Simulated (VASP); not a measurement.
Input of a VASP 6.6.1 run:

Contents of INCAR:

```
SYSTEM = Si
  PREC = Accurate
  ENCUT = 520
  EDIFF = 1E-6
  ISMEAR = -1
  SIGMA = 0.05
  LREAL = .FALSE.
  LASPH = .TRUE.
  NELM = 100
  ALGO = Normal
  ISIF = 2
  LWAVE = .FALSE.
  LCHARG = .TRUE.
  GGA = PS
  LELF = .TRUE.
  LVHAR = .TRUE.
  NBANDS = 16
```

KPOINTS

```
regular mesh
0
G
  8 8 4
  0 0 0
```

The input POSCAR:

```
Si
1.0
    3.8253284143      0.0000000000      0.0000000000
   -1.9126642072      3.3128315846      0.0000000000
    0.0000000000      0.0000000000      6.3229421745
Si
4
Direct
    0.6666666667      0.3333333333      0.9370252257
    0.3333333333      0.6666666667      0.4370252257
    0.6666666667      0.3333333333      0.5629747743
    0.3333333333      0.6666666667      0.0629747743
```

Potentials or basis: VASP PAW PBE potentials, release 64 (Si).

Run with:

```bash
$ cat potpaw_PBE.64/Si/POTCAR > POTCAR
$ mpirun -np 1 vasp_std > vasp.out
```

(1) Estimate the pressure.

(2) What does it give for the band gap on the k mesh?

Answers

(1) 0.1 GPa.

(2) 0.29 eV, indirect (least direct gap 0.96 eV).

Caveat: the PAW data sets were made with another functional, which shifts forces and pressure a little.

Run time: the PBEsol single point behind this (4 atoms in its input) took 21 s on one MPI rank of Intel Xeon 6975P-C (Granite Rapids). The host was shared with other jobs.
